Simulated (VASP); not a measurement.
# TiBe12 (I4/mmm) in VASP: single point with PBEsol

Aim: the single point of TiBe12 with PBEsol.

All numbers are computed with VASP 6.6.1; they aren't measurements. Logs are shortened: lines on timing, memory, paths and dates and some standing lists are left out, and cuts for length are marked.

**1. The crystal as given**

The structure is tetragonal, space group I4/mmm (No. 139). Conventional cell: a = 7.325 Å, b = 7.325 Å, c = 4.164 Å, α = 90.00°, β = 90.00°, γ = 90.00°. Around Ti (site symmetry 4/mmm) lie 20 Be at 2.57 to 2.79 Å. Around Be (site symmetry 2/m) lie 10 Be at 2.08 to 2.23 Å. Around Be (site symmetry m2m) lie 9 Be at 2.19 to 2.34 Å. Around Be (site symmetry m2m) lie 10 Be at 2.12 to 2.34 Å.

The cell comes from a database or a generator and needn't be the stable form of this composition.

**2. Single point, PBEsol**

INCAR

```
SYSTEM = TiBe12
  PREC = Accurate
  ENCUT = 520
  EDIFF = 1E-6
  ISMEAR = 0
  SIGMA = 0.1
  LREAL = .FALSE.
  LASPH = .TRUE.
  NELM = 80
  ALGO = Normal
  ISIF = 2
  LWAVE = .FALSE.
  LCHARG = .FALSE.
  GGA = PS
  NBANDS = 30
```

KPOINTS

```
Automatic mesh
0
G
  6 6 6
  0 0 0
```

POSCAR

```
TiBe12
1.0
   -3.6622526575      3.6622526575      2.0818385850
    3.6622526575     -3.6622526575      2.0818385850
    3.6622526575      3.6622526575     -2.0818385850
Ti Be
1 12
Direct
    0.0000000000      0.0000000000      0.0000000000
    0.0000000000      0.0000000000      0.5000000000
    0.5000000000      0.5000000000      0.5000000000
    0.0000000000      0.5000000000      0.0000000000
    0.5000000000      0.0000000000      0.0000000000
    0.3507832100      0.0000000000      0.3507832100
    0.6492167900      0.0000000000      0.6492167900
    0.0000000000      0.6492167900      0.6492167900
    0.0000000000      0.3507832100      0.3507832100
    0.2829336200      0.5000000000      0.7829336200
    0.7170663800      0.5000000000      0.2170663800
    0.5000000000      0.7170663800      0.2170663800
    0.5000000000      0.2829336200      0.7829336200
```

Potentials or basis: VASP PAW PBE potentials, release 64 (Ti_sv, Be).

The run is started by

```console
cat potpaw_PBE.64/Ti_sv/POTCAR potpaw_PBE.64/Be/POTCAR > POTCAR
mpirun -np 1 vasp_std > vasp.out
```

OUTCAR:

```text
SYSTEM = TiBe12
   PREC = Accurate
   ENCUT = 520
   EDIFF = 1E-6
   ISMEAR = 0
   LREAL = .FALSE.
   LASPH = .TRUE.
   NELM = 80
   ISIF = 2
   GGA = PS

 ion  position               nearest neighbor table
   1  0.000  0.000  0.000-   6 2.57   7 2.57   8 2.57   9 2.57  11 2.62  12 2.62  10 2.62  13 2.62
                            11 2.62  12 2.62  10 2.62  13 2.62
   2  0.000  0.000  0.500-   3 2.08   3 2.08  13 2.12  11 2.12  12 2.12  10 2.12   7 2.23   8 2.23
                             9 2.23   6 2.23
   3  0.500  0.500  0.500-   2 2.08   2 2.08  11 2.12  12 2.12  13 2.12  10 2.12   8 2.23   6 2.23
                             9 2.23   7 2.23
   4  0.000  0.500  0.000-   5 2.08   5 2.08  11 2.12  12 2.12  13 2.12  10 2.12   9 2.23   7 2.23
                             6 2.23   8 2.23
   5  0.500  0.000  0.000-   4 2.08   4 2.08  12 2.12  13 2.12  10 2.12  11 2.12   9 2.23   6 2.23
                             8 2.23   7 2.23
   6  0.351  0.000  0.351-   7 2.19   3 2.23   5 2.23   2 2.23   4 2.23  11 2.30  11 2.30  12 2.34
                            13 2.34   1 2.57
   7  0.649  0.000  0.649-   6 2.19   4 2.23   5 2.23   2 2.23   3 2.23  10 2.30  10 2.30  12 2.34
                            13 2.34   1 2.57
   8  0.000  0.649  0.649-   9 2.19   4 2.23   5 2.23   2 2.23   3 2.23  13 2.30  13 2.30  10 2.34
                            11 2.34   1 2.57
   9  0.000  0.351  0.351-   8 2.19   3 2.23   4 2.23   2 2.23   5 2.23  12 2.30  12 2.30  11 2.34
                            10 2.34   1 2.57
  10  0.283  0.500  0.783-   3 2.12   4 2.12   5 2.12   2 2.12  13 2.25  12 2.25   7 2.30   7 2.30
                             8 2.34   9 2.34   1 2.62   1 2.62
  11  0.717  0.500  0.217-   2 2.12   3 2.12   4 2.12   5 2.12  13 2.25  12 2.25   6 2.30   6 2.30
                             8 2.34   9 2.34   1 2.62   1 2.62
  12  0.500  0.717  0.217-   2 2.12   3 2.12   5 2.12   4 2.12  11 2.25  10 2.25   9 2.30   9 2.30
                             6 2.34   7 2.34   1 2.62   1 2.62
  13  0.500  0.283  0.783-   3 2.12   4 2.12   5 2.12   2 2.12  11 2.25  10 2.25   8 2.30   8 2.30
                             7 2.34   6 2.34   1 2.62   1 2.62

  LATTYP: Found a body centered tetragonal cell.
 ALAT       =     7.3245053150
 C/A-ratio  =     0.5684584816

  Lattice vectors:

 A1 = (  -3.6622526575,   3.6622526575,   2.0818385850)
 A2 = (   3.6622526575,  -3.6622526575,   2.0818385850)
 A3 = (   3.6622526575,   3.6622526575,  -2.0818385850)

Analysis of symmetry for initial positions (statically):
=====================================================================
 Subroutine PRICEL returns:
 Original cell was already a primitive cell.

 Routine SETGRP: Setting up the symmetry group for a
 body centered tetragonal supercell.

 Subroutine GETGRP returns: Found 16 space group operations
 (whereof 16 operations were pure point group operations)
 out of a pool of 16 trial point group operations.

The static configuration has the point symmetry D_4h.

Analysis of symmetry for dynamics (positions and initial velocities):
=====================================================================
 Subroutine PRICEL returns:
 Original cell was already a primitive cell.

 Routine SETGRP: Setting up the symmetry group for a
 body centered tetragonal supercell.

 Subroutine GETGRP returns: Found 16 space group operations
 (whereof 16 operations were pure point group operations)
 out of a pool of 16 trial point group operations.

The dynamic configuration has the point symmetry D_4h.

 Subroutine INISYM returns: Found 16 space group operations
 (whereof 16 operations are pure point group operations),
 and found     1 'primitive' translations

----------------------------------------------------------------------------------------

                                     Primitive cell

  volume of cell :     111.6873

  direct lattice vectors                    reciprocal lattice vectors
    -3.662252657  3.662252657  2.081838585     0.000000000  0.136527992  0.240172319
     3.662252657 -3.662252657  2.081838585     0.136527992  0.000000000  0.240172319
     3.662252657  3.662252657 -2.081838585     0.136527992  0.136527992  0.000000000

  length of vectors
     5.581956731  5.581956731  5.581956731     0.276265516  0.276265516  0.193079737

  position of ions in fractional coordinates (direct lattice)
[... 37 lines left out ...]

 Generating k-lattice:

  Cartesian coordinates                     Fractional coordinates (reciprocal lattice)
     0.000000000  0.022754665  0.040028720     0.166666667  0.000000000 -0.000000000
     0.022754665  0.000000000  0.040028720     0.000000000  0.166666667 -0.000000000
     0.022754665  0.022754665  0.000000000     0.000000000  0.000000000  0.166666667

  Length of vectors
     0.046044253  0.046044253  0.032179956

  Shift w.r.t. Gamma in fractional coordinates (k-lattice)
     0.000000000  0.000000000  0.000000000

 Subroutine IBZKPT returns following result:
 ===========================================

 Found     30 irreducible k-points:

 Following reciprocal coordinates:
            Coordinates               Weight
  0.000000  0.000000  0.000000      1.000000
  0.166667 -0.000000  0.000000      8.000000
  0.333333 -0.000000  0.000000      8.000000
  0.500000 -0.000000  0.000000      4.000000
  0.166667  0.166667  0.000000      8.000000
  0.333333  0.166667  0.000000     16.000000
[... 16 lines left out ...]
 -0.333333 -0.333333  0.166667      8.000000
 -0.166667 -0.333333  0.166667      8.000000
 [... further k-points ...]
   k-points           NKPTS =     30   k-points in BZ     NKDIM =     30   number of bands    NBANDS=     30
   number of dos      NEDOS =    301   number of ions     NIONS =     13
   total plane-waves  NPLWV =  74088
   dimension x,y,z NGX =    42 NGY =   42 NGZ =   42
   dimension x,y,z NGXF=    84 NGYF=   84 NGZF=   84
   ions per type =               1  12
   NGX,Y,Z   is equivalent  to a cutoff of  12.51, 12.51, 12.51 a.u.
   NGXF,Y,Z  is equivalent  to a cutoff of  25.02, 25.02, 25.02 a.u.
 SYSTEM =  TiBe12
   PREC   = accura    normal or accurate (medium, high low for compatibility)
   ISTART =      0    job   : 0-new  1-cont  2-samecut
   ICHARG =      2    charge: 1-file 2-atom 10-const
   ISPIN  =      1    spin polarized calculation?
   LNONCOLLINEAR =      F non collinear calculations
   LSORBIT =      F    spin-orbit coupling
   LASPH  =      T    aspherical Exc in radial PAW
   ENCUT  =  520.0 eV  38.22 Ry    6.18 a.u.  10.38 10.38 10.38*2*pi/ulx,y,z
   NELM   =     80;   NELMIN=  2; NELMDL= -5     # of ELM steps
   EDIFF  = 0.1E-05   stopping-criterion for ELM
   LREAL  =      F    real-space projection
   EDIFFG = 0.1E-04   stopping-criterion for IOM
   NSW    =      0    number of steps for IOM
   IBRION =     -1    ionic relax: 0-MD 1-quasi-New 2-CG
   NFREE  =      0    steps in history (QN), initial steepest desc. (CG)
   ISIF   =      2    stress and relaxation
   ISYM   =      2    0-nonsym 1-usesym 2-fastsym
   POTIM  = 0.5000    time-step for ionic-motion
   TEBEG  =    0.0;   TEEND  =   0.0 temperature during run
   PSTRESS=    0.0 pullay stress
   NELECT =      36.0000    total number of electrons
   NUPDOWN=      -1.0000    fix difference up-down
   EMIN   =  10.00;   EMAX   =-10.00  energy-range for DOS
   EFERMI =   0.00;   METHOD = LEGACY
   ISMEAR =     0;   SIGMA  =   0.10  broadening in eV -4-tet -1-fermi 0-gaus
   EFERMI_NEDOS =   21; number of points for ismear=-14 and -15
   IALGO  =     38    algorithm
   IMIX   =      4    mixing-type and parameters
     AMIX     =   0.40;   BMIX     =  1.00
     AMIX_MAG =   1.60;   BMIX_MAG =  1.00
  volume/ion in A,a.u.               =       8.59        57.98
  Fermi-wavevector in a.u.,A,eV,Ry     =   1.122469  2.121159 17.142486  1.259937
  Thomas-Fermi vector in A             =   2.259129
   LORBIT       =      0    0 simple, 1 ext, 2 COOP (PROOUT), +10 PAW based schemes
   GGA     = PS    functional components
   LHFCALC =     F    Hartree Fock is set to
   AEXX    =    0.0000 exact exchange contribution
   IVDW    =     0    specifies the selected vdW correction
   LEPSILON=     F    determine dielectric tensor
   LRPA    =     F    only Hartree local field effects (RPA)
 non-spin polarized calculation
 Gauss-broadening in eV      SIGMA  =   0.10
  energy-cutoff  :      520.00
  volume of cell :      111.69
 maximum number of plane-waves:      3028
 NGX is ok and might be reduce to    42
   NGX = 21   NGY = 21   NGZ = 21

 number of electron      35.9999997 magnetization

 Free energy of the ion-electron system (eV)
  ---------------------------------------------------
  ext. energy  EPLUGINS =         0.00000000
  ---------------------------------------------------
  free energy    TOTEN  =       -58.22263616 eV

  energy without entropy =      -58.21229461  energy(sigma->0) =      -58.21746538

 E-fermi :   6.6066     XC(G=0): -10.7851

 val. band max:        6.6042528233   @ k =   0.5000   0.1667   0.0000
 cond. band min:       6.6346805058   @ k =  -0.1667  -0.1667   0.1667
 fundamental gap:      0.0304276825
 Fermi energy:         6.6066076485

 k-point     1 :       0.0000    0.0000    0.0000
  band No.  band energies     occupation
      1     -49.7577      2.00000
      2     -26.1681      2.00000
      3     -26.1175      2.00000
      4     -26.1175      2.00000
      5      -3.5460      2.00000
      6      -0.1103      2.00000
[... 781 lines left out ...]
     29      12.5586      0.00000
     30      12.6239      0.00000

 [... further k-points ...]
[... 5 lines left out ...]
  --------------------------------------------------------------------------------------
  -------------------------------------------------------------------------------------
  Total       -0.7134519     -0.7134519     -2.1190138      0.0000000      0.0000000      0.0000000
  in kB      -10.2346178    -10.2346178    -30.3976998      0.0000000      0.0000000      0.0000000
  external PRESSURE =     -16.9556451 kB  Pullay stress =       0.0000000 kB

 VOLUME and BASIS-vectors are now :
 -----------------------------------------------------------------------------
  energy-cutoff  :      520.00
  volume of cell :      111.69
      direct lattice vectors                 reciprocal lattice vectors
    -3.662252657  3.662252657  2.081838585     0.000000000  0.136527992  0.240172319
     3.662252657 -3.662252657  2.081838585     0.136527992  0.000000000  0.240172319
     3.662252657  3.662252657 -2.081838585     0.136527992  0.136527992  0.000000000

 POSITION                                       TOTAL-FORCE (eV/Angst)
 -----------------------------------------------------------------------------------
      0.00000      0.00000      0.00000         0.000000      0.000000      0.000000
      1.83113      1.83113     -1.04092         0.000000      0.000000     -0.000000
      1.83113      1.83113      1.04092         0.000000      0.000000      0.000000
      1.83113     -1.83113      1.04092         0.000000      0.000000     -0.000000
     -1.83113      1.83113      1.04092         0.000000      0.000000     -0.000000
      0.00000      2.56931      0.00000         0.000000      0.005945     -0.000000
      0.00000      4.75519      0.00000         0.000000     -0.005945      0.000000
      4.75519      0.00000      0.00000        -0.005945      0.000000      0.000000
      2.56931      0.00000      0.00000         0.005945      0.000000     -0.000000
      3.66225      2.07235      0.00000         0.000000     -0.000711      0.000000
     -0.00000      1.58990      2.08184         0.000000      0.000711      0.000000
      1.58990     -0.00000      2.08184         0.000711      0.000000      0.000000
      2.07235      3.66225      0.00000        -0.000711      0.000000      0.000000
 -----------------------------------------------------------------------------------
    total drift:                               -0.000000      0.000000      0.000000

  FREE ENERGIE OF THE ION-ELECTRON SYSTEM (eV)
  ---------------------------------------------------
  free  energy   TOTEN  =       -58.2226361572 eV

  energy  without entropy=      -58.2122946085  energy(sigma->0) =      -58.21746538
```

Wall time 75 s (1 thread of Intel Xeon 6975P-C (Granite Rapids), shared host); peak memory 0.29 GiB.

What came out:

| Item | Value |
| --- | --- |
| Free energy | -58.2226 eV |
| Pressure | -1.7 GPa |
| Largest force | 0.006 eV/Å |
| Band gap on the k mesh | none (metal or under the smearing width) |

Forces in eV/Å, atoms in the order of the input:
```
Ti   0.000  0.000  0.000
Be   0.000  0.000  0.000
Be   0.000  0.000  0.000
Be   0.000  0.000  0.000
Be   0.000  0.000  0.000
Be   0.000  0.006  0.000
Be   0.000 -0.006  0.000
Be  -0.006  0.000  0.000
Be   0.006  0.000  0.000
Be   0.000 -0.001  0.000
Be   0.000  0.001  0.000
Be   0.001  0.000  0.000
Be  -0.001  0.000  0.000
```

Caveat: the PAW data sets were made with another functional, which shifts forces and pressure a little.
